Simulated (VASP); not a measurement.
# Cd8Ag5 (I-43m) in VASP: single point with PBE

Aim: the single point of Cd8Ag5 with PBE.

Everything below comes from runs of VASP 6.6.1. Logs are shortened: lines on timing, memory, paths and dates and some standing lists are left out, and cuts for length are marked.

### Step 1. The crystal as given

The structure is cubic, space group I-43m (No. 217). The conventional cell has a = 10.032 Å, b = 10.032 Å, c = 10.032 Å, α = 90.00°, β = 90.00°, γ = 90.00°. Cd (site symmetry m) has 6 Ag at 2.86 to 3.19 Å and 5 Cd at 2.98 to 2.99 Å as nearest neighbours. Around Cd (site symmetry 3m) lie 6 Ag at 2.93 to 2.97 Å and 6 Cd at 2.99 to 3.11 Å. Around Ag (site symmetry 3m) lie 9 Cd at 2.89 to 2.97 Å and 3 Ag at 3.07 Å. Ag (site symmetry 2mm) has 10 Cd at 2.86 to 3.19 Å and 3 Ag at 2.87 to 3.07 Å as nearest neighbours.

The cell comes from a database or a generator and needn't be the stable form of this composition.

### Step 2. Single point, PBE

The input, INCAR:

```
SYSTEM = Cd8Ag5
PREC = Accurate
ENCUT = 520
EDIFF = 1E-6
ISMEAR = 0
SIGMA = 0.1
LREAL = Auto
LASPH = .True.
NELM = 100
ALGO = Fast
ISIF = 2
LWAVE = .False.
LCHARG = .True.
GGA = PE
LELF = .True.
LVHAR = .True.
NBANDS = 170
```

The input, KPOINTS:

```
regular mesh
0
Gamma
  4 4 4
  0 0 0
```

The input, POSCAR:

```
Cd8Ag5
1.0
   -5.0161765740      5.0161765740      5.0161765740
    5.0161765740     -5.0161765740      5.0161765740
    5.0161765740      5.0161765740     -5.0161765740
Cd Ag
16 10
Direct
    0.6515959500      0.0000000000      0.2786973900
    0.3728985600      0.7213026100      0.7213026100
    0.0000000000      0.6515959500      0.2786973900
    0.3484040500      0.3484040500      0.6271014400
    0.7806882500      0.0000000000      0.0000000000
    0.2193117500      0.2193117500      0.2193117500
    0.7213026100      0.3728985600      0.7213026100
    0.6515959500      0.2786973900      0.0000000000
    0.2786973900      0.0000000000      0.6515959500
    0.7213026100      0.7213026100      0.3728985600
    0.6271014400      0.3484040500      0.3484040500
    0.2786973900      0.6515959500      0.0000000000
    0.0000000000      0.2786973900      0.6515959500
    0.0000000000      0.0000000000      0.7806882500
    0.0000000000      0.7806882500      0.0000000000
    0.3484040500      0.6271014400      0.3484040500
    0.0000000000      0.0000000000      0.3451193400
    0.0000000000      0.3569542400      0.3569542400
    0.6430457600      0.6430457600      0.0000000000
    0.6548806600      0.6548806600      0.6548806600
    0.3451193400      0.0000000000      0.0000000000
    0.3569542400      0.0000000000      0.3569542400
    0.3569542400      0.3569542400      0.0000000000
    0.0000000000      0.6430457600      0.6430457600
    0.0000000000      0.3451193400      0.0000000000
    0.6430457600      0.0000000000      0.6430457600
```

Potentials or basis: VASP PAW PBE potentials, release 64 (Cd, Ag).

The run is started by

```
cat potpaw_PBE.64/Cd/POTCAR potpaw_PBE.64/Ag/POTCAR > POTCAR
mpirun -np 1 vasp_std > vasp.out
```

OUTCAR:

```text
SYSTEM = Cd8Ag5
   PREC = Accurate
   ENCUT = 520
   EDIFF = 1E-6
   ISMEAR = 0
   LREAL = Auto
   LASPH = .True.
   NELM = 100
   ISIF = 2
   GGA = PE

 ion  position               nearest neighbor table
   1  0.652  0.000  0.279-  22 2.86  17 2.89  21 2.94  10 2.98  11 2.98  13 2.98  12 2.98   5 2.99
                            26 3.19  19 3.19  18 3.19
   2  0.373  0.721  0.721-  24 2.86  20 2.89  21 2.94  16 2.98   4 2.98   9 2.98  12 2.98   5 2.99
                            18 3.19  19 3.19  26 3.19
   3  0.000  0.652  0.279-  18 2.86  17 2.89  25 2.94   9 2.98  10 2.98  16 2.98   8 2.98  15 2.99
                            24 3.19  19 3.19  22 3.19
   4  0.348  0.348  0.627-  19 2.86  17 2.89  20 2.94  13 2.98   2 2.98   7 2.98   9 2.98   6 2.99
                            23 3.19  22 3.19  18 3.19
   5  0.781  0.000  0.000-  18 2.93  19 2.93  26 2.93  20 2.97  25 2.97  17 2.97   2 2.99   1 2.99
                             8 2.99   6 3.11  14 3.11  15 3.11
   6  0.219  0.219  0.219-  18 2.93  22 2.93  23 2.93  17 2.97  21 2.97  25 2.97   4 2.99  11 2.99
                            16 2.99  15 3.11   5 3.11  14 3.11
   7  0.721  0.373  0.721-  26 2.86  20 2.89  25 2.94  13 2.98   4 2.98   8 2.98  11 2.98  15 2.99
                            22 3.19  19 3.19  24 3.19
   8  0.652  0.279  0.000-  23 2.86  25 2.89  21 2.94   9 2.98  11 2.98   7 2.98   3 2.98   5 2.99
                            19 3.19  18 3.19  26 3.19
   9  0.279  0.000  0.652-  22 2.86  21 2.89  17 2.94   8 2.98   3 2.98   4 2.98   2 2.98  14 2.99
                            26 3.19  24 3.19  23 3.19
  10  0.721  0.721  0.373-  19 2.86  20 2.89  17 2.94   3 2.98   1 2.98  16 2.98  11 2.98  14 2.99
                            23 3.19  24 3.19  26 3.19
  11  0.627  0.348  0.348-  24 2.86  21 2.89  20 2.94   1 2.98   7 2.98   8 2.98  10 2.98   6 2.99
                            18 3.19  23 3.19  22 3.19
[... 13 lines left out ...]
                            11 3.19  16 3.19   8 3.19   1 3.19   4 3.19
  19  0.643  0.643  0.000-   4 2.86  10 2.86  23 2.87  15 2.93   5 2.93  20 3.07  17 3.07   8 3.19
                            12 3.19   7 3.19   3 3.19   1 3.19   2 3.19
  20  0.655  0.655  0.655-   2 2.89   7 2.89  10 2.89  11 2.94  16 2.94   4 2.94  14 2.97  15 2.97
                             5 2.97  19 3.07  24 3.07  26 3.07
  21  0.345  0.000  0.000-   9 2.89  11 2.89  12 2.89   2 2.94   1 2.94   8 2.94   6 2.97  14 2.97
                            15 2.97  22 3.07  23 3.07  24 3.07
  22  0.357  0.000  0.357-   1 2.86   9 2.86  26 2.87  15 2.93   6 2.93  21 3.07  17 3.07  16 3.19
                             7 3.19   3 3.19  11 3.19  12 3.19   4 3.19
  23  0.357  0.357  0.000-   8 2.86  12 2.86  19 2.87  14 2.93   6 2.93  21 3.07  25 3.07  10 3.19
                             4 3.19  16 3.19   9 3.19  13 3.19  11 3.19
  24  0.000  0.643  0.643-   2 2.86  11 2.86  18 2.87  15 2.93  14 2.93  20 3.07  21 3.07  13 3.19
                             3 3.19   7 3.19  12 3.19   9 3.19  10 3.19
  25  0.000  0.345  0.000-   8 2.89  13 2.89  16 2.89   7 2.94   3 2.94  12 2.94   6 2.97  14 2.97
                             5 2.97  18 3.07  23 3.07  26 3.07
  26  0.643  0.000  0.643-   7 2.86  16 2.86  22 2.87   5 2.93  14 2.93  20 3.07  25 3.07   9 3.19
                             1 3.19   2 3.19  10 3.19  13 3.19   8 3.19

  LATTYP: Found a body centered cubic cell.
 ALAT       =    10.0323531480

  Lattice vectors:

 A1 = (  -5.0161765740,   5.0161765740,   5.0161765740)
 A2 = (   5.0161765740,  -5.0161765740,   5.0161765740)
 A3 = (   5.0161765740,   5.0161765740,  -5.0161765740)

Analysis of symmetry for initial positions (statically):
=====================================================================
 Subroutine PRICEL returns:
 Original cell was already a primitive cell.

 Routine SETGRP: Setting up the symmetry group for a
 body centered cubic supercell.

 Subroutine GETGRP returns: Found 24 space group operations
 (whereof 24 operations were pure point group operations)
 out of a pool of 48 trial point group operations.

The static configuration has the point symmetry T_d .

Analysis of symmetry for dynamics (positions and initial velocities):
=====================================================================
 Subroutine PRICEL returns:
 Original cell was already a primitive cell.

 Routine SETGRP: Setting up the symmetry group for a
 body centered cubic supercell.

 Subroutine GETGRP returns: Found 24 space group operations
 (whereof 24 operations were pure point group operations)
 out of a pool of 48 trial point group operations.

The dynamic configuration has the point symmetry T_d .

 Subroutine INISYM returns: Found 24 space group operations
 (whereof 24 operations are pure point group operations),
 and found     1 'primitive' translations

----------------------------------------------------------------------------------------

                                     Primitive cell

  volume of cell :     504.8687

  direct lattice vectors                    reciprocal lattice vectors
    -5.016176574  5.016176574  5.016176574     0.000000000  0.099677512  0.099677512
     5.016176574 -5.016176574  5.016176574     0.099677512  0.000000000  0.099677512
     5.016176574  5.016176574 -5.016176574     0.099677512  0.099677512  0.000000000

  length of vectors
     8.688272686  8.688272686  8.688272686     0.140965289  0.140965289  0.140965289

  position of ions in fractional coordinates (direct lattice)
     0.651595950  0.000000000  0.278697390
     0.372898560  0.721302610  0.721302610
     0.000000000  0.651595950  0.278697390
     0.348404050  0.348404050  0.627101440
     0.780688250  0.000000000  0.000000000
     0.219311750  0.219311750  0.219311750
[... 18 lines left out ...]
     0.000000000  0.345119340  0.000000000
     0.643045760  0.000000000  0.643045760

  ion indices of the primitive-cell ions
   primitive index   ion index
                 1           1
                 2           2
                 3           3
                 4           4
                 5           5
                 6           6
[... 18 lines left out ...]
                25          25
                26          26

----------------------------------------------------------------------------------------

 KPOINTS: regular mesh

Automatic generation of k-mesh.
 Grid dimensions read from file:
 generate k-points for:    4    4    4

 Generating k-lattice:

  Cartesian coordinates                     Fractional coordinates (reciprocal lattice)
     0.000000000  0.024919378  0.024919378     0.250000000  0.000000000  0.000000000
     0.024919378  0.000000000  0.024919378     0.000000000  0.250000000  0.000000000
     0.024919378  0.024919378  0.000000000     0.000000000  0.000000000  0.250000000

  Length of vectors
     0.035241322  0.035241322  0.035241322

  Shift w.r.t. Gamma in fractional coordinates (k-lattice)
     0.000000000  0.000000000  0.000000000

 Subroutine IBZKPT returns following result:
 ===========================================

 Found      8 irreducible k-points:

 Following reciprocal coordinates:
            Coordinates               Weight
  0.000000  0.000000  0.000000      1.000000
  0.250000  0.000000  0.000000     12.000000
  0.500000  0.000000  0.000000      6.000000
  0.250000  0.250000  0.000000     24.000000
  0.250000  0.250000  0.250000      2.000000
 -0.250000  0.250000  0.250000      6.000000
  0.500000  0.500000  0.250000     12.000000
  0.500000  0.500000  0.500000      1.000000
   k-points           NKPTS =      8   k-points in BZ     NKDIM =      8   number of bands    NBANDS=    170
   number of dos      NEDOS =    301   number of ions     NIONS =     26
   total plane-waves  NPLWV = 343000
   dimension x,y,z NGX =    70 NGY =   70 NGZ =   70
   dimension x,y,z NGXF=   140 NGYF=  140 NGZF=  140
   ions per type =              16  10
   NGX,Y,Z   is equivalent  to a cutoff of  13.39, 13.39, 13.39 a.u.
   NGXF,Y,Z  is equivalent  to a cutoff of  26.79, 26.79, 26.79 a.u.
 SYSTEM =  Cd8Ag5
   PREC   = accura    normal or accurate (medium, high low for compatibility)
   ISTART =      0    job   : 0-new  1-cont  2-samecut
   ICHARG =      2    charge: 1-file 2-atom 10-const
   ISPIN  =      1    spin polarized calculation?
   LNONCOLLINEAR =      F non collinear calculations
   LSORBIT =      F    spin-orbit coupling
   LASPH  =      T    aspherical Exc in radial PAW
   ENCUT  =  520.0 eV  38.22 Ry    6.18 a.u.  16.15 16.15 16.15*2*pi/ulx,y,z
   NELM   =    100;   NELMIN=  2; NELMDL= -5     # of ELM steps
   EDIFF  = 0.1E-05   stopping-criterion for ELM
   LREAL  =      T    real-space projection
   EDIFFG = 0.1E-04   stopping-criterion for IOM
   NSW    =      0    number of steps for IOM
   IBRION =     -1    ionic relax: 0-MD 1-quasi-New 2-CG
   NFREE  =      0    steps in history (QN), initial steepest desc. (CG)
   ISIF   =      2    stress and relaxation
   ISYM   =      2    0-nonsym 1-usesym 2-fastsym
   POTIM  = 0.5000    time-step for ionic-motion
   TEBEG  =    0.0;   TEEND  =   0.0 temperature during run
   PSTRESS=    0.0 pullay stress
   NELECT =     302.0000    total number of electrons
   NUPDOWN=      -1.0000    fix difference up-down
   EMIN   =  10.00;   EMAX   =-10.00  energy-range for DOS
   EFERMI =   0.00;   METHOD = LEGACY
   ISMEAR =     0;   SIGMA  =   0.10  broadening in eV -4-tet -1-fermi 0-gaus
   EFERMI_NEDOS =   21; number of points for ismear=-14 and -15
   IALGO  =     68    algorithm
   IMIX   =      4    mixing-type and parameters
     AMIX     =   0.40;   BMIX     =  1.00
     AMIX_MAG =   1.60;   BMIX_MAG =  1.00
  volume/ion in A,a.u.               =      19.42       131.04
  Fermi-wavevector in a.u.,A,eV,Ry     =   1.379381  2.606653 25.887707  1.902693
  Thomas-Fermi vector in A             =   2.504356
   LORBIT       =      0    0 simple, 1 ext, 2 COOP (PROOUT), +10 PAW based schemes
   GGA     = PE    functional components
   LHFCALC =     F    Hartree Fock is set to
   AEXX    =    0.0000 exact exchange contribution
   IVDW    =     0    specifies the selected vdW correction
   LEPSILON=     F    determine dielectric tensor
   LRPA    =     F    only Hartree local field effects (RPA)
 non-spin polarized calculation
 RMM-DIIS sequential band-by-band and
 Gauss-broadening in eV      SIGMA  =   0.10
  energy-cutoff  :      520.00
  volume of cell :      504.87
 maximum number of plane-waves:     13630
 NGX is ok and might be reduce to    70
   NGX = 33   NGY = 33   NGZ = 33

 number of electron     302.0000075 magnetization

 Free energy of the ion-electron system (eV)
  ---------------------------------------------------
  ext. energy  EPLUGINS =         0.00000000
  ---------------------------------------------------
  free energy    TOTEN  =       -40.45703566 eV

  energy without entropy =      -40.40768797  energy(sigma->0) =      -40.43236181

 E-fermi :   4.8236     XC(G=0): -11.5603

 val. band max:        4.8030780507   @ k =   0.2500   0.0000   0.0000
 cond. band min:       4.8287333852   @ k =   0.2500   0.0000   0.0000
 fundamental gap:      0.0256553345
 Fermi energy:         4.8235532747

 k-point     1 :       0.0000    0.0000    0.0000
  band No.  band energies     occupation
      1      -4.6315      2.00000
      2      -4.6315      2.00000
      3      -4.6315      2.00000
      4      -4.6314      2.00000
      5      -4.5857      2.00000
      6      -4.5409      2.00000
[... 1317 lines left out ...]
    162       5.9882      0.00000
    163       5.9882      0.00000
 [bands above 163 left out]

------------------------ aborting loop because EDIFF is reached ----------------------------------------

  FORCE on cell =-STRESS in cart. coord.  units (eV):
  Direction    XX          YY          ZZ          XY          YZ          ZX
  --------------------------------------------------------------------------------------
  -------------------------------------------------------------------------------------
  Total        8.7876463      8.7876463      8.7876463      0.0000000     -0.0000000      0.0000000
  in kB       27.8871873     27.8871873     27.8871873      0.0000000     -0.0000000      0.0000000
  external PRESSURE =      27.8871873 kB  Pullay stress =       0.0000000 kB

 VOLUME and BASIS-vectors are now :
 -----------------------------------------------------------------------------
  energy-cutoff  :      520.00
  volume of cell :      504.87
      direct lattice vectors                 reciprocal lattice vectors
    -5.016176574  5.016176574  5.016176574     0.000000000  0.099677512  0.099677512
     5.016176574 -5.016176574  5.016176574     0.099677512  0.000000000  0.099677512
     5.016176574  5.016176574 -5.016176574     0.099677512  0.099677512  0.000000000

 POSITION                                       TOTAL-FORCE (eV/Angst)
 -----------------------------------------------------------------------------------
     -1.87053      4.66652      1.87053         0.009078      0.006067     -0.009078
      5.36584      1.87053      1.87053        -0.006067     -0.009078     -0.009078
      4.66652     -1.87053      1.87053         0.006067      0.009078     -0.009078
      3.14565      3.14565      0.34966         0.009078      0.009078     -0.006067
     -3.91607      3.91607      3.91607         0.004012     -0.004012     -0.004012
      1.10011      1.10011      1.10011         0.004012      0.004012      0.004012
[... 18 lines left out ...]
      1.73118     -1.73118      1.73118         0.005028     -0.005028      0.005028
      0.00000      6.45126      0.00000        -0.000000     -0.018285      0.000000
 -----------------------------------------------------------------------------------
    total drift:                               -0.000003     -0.000003     -0.000004

  FREE ENERGIE OF THE ION-ELECTRON SYSTEM (eV)
  ---------------------------------------------------
  free  energy   TOTEN  =       -40.4570356562 eV

  energy  without entropy=      -40.4076879672  energy(sigma->0) =      -40.43236181
```

Wall time 15 min (1 thread of Intel Xeon 6975P-C (Granite Rapids), shared host); peak memory 0.97 GiB.

What came out:

```
Free energy            : -40.4570 eV
Pressure               : 2.8 GPa
Largest force          : 0.018 eV/Å
Band gap on the k mesh : none (metal or under the smearing width)
```

Forces in eV/Å, atoms in the order of the input:
```
Cd   0.009  0.006 -0.009
Cd  -0.006 -0.009 -0.009
Cd   0.006  0.009 -0.009
Cd   0.009  0.009 -0.006
Cd   0.004 -0.004 -0.004
Cd   0.004  0.004  0.004
Cd  -0.009 -0.006 -0.009
Cd   0.009 -0.009  0.006
Cd  -0.009  0.006  0.009
Cd  -0.009 -0.009 -0.006
Cd  -0.006  0.009  0.009
Cd  -0.009  0.009  0.006
Cd   0.006 -0.009  0.009
Cd  -0.004 -0.004  0.004
Cd  -0.004  0.004 -0.004
Cd   0.009 -0.006  0.009
Ag   0.005  0.005 -0.005
Ag   0.018  0.000  0.000
Ag   0.000  0.000 -0.018
Ag  -0.005 -0.005 -0.005
Ag  -0.005  0.005  0.005
Ag   0.000  0.018  0.000
Ag   0.000  0.000  0.018
Ag  -0.018  0.000  0.000
Ag   0.005 -0.005  0.005
Ag   0.000 -0.018  0.000
```

Levels at points of the mesh, in eV from the Fermi level:
| k point | band 148 | band 149 | band 150 | band 151 | band 152 | band 153 | band 154 | band 155 |
| --- | --- | --- | --- | --- | --- | --- | --- | --- |
| (0.00, 0.00, 0.00) | -0.89 | -0.72 | 1.88 | 1.88 | 1.88 | 2.32 | 2.32 | 2.32 |
| (0.50, 0.00, 0.00) | -1.41 | -1.10 | -0.48 | -0.38 | 0.46 | 0.60 | 1.17 | 1.19 |
| (0.50, 0.50, 0.50) | 0.01 | 0.01 | 0.57 | 0.57 | 0.57 | 0.77 | 0.77 | 0.77 |
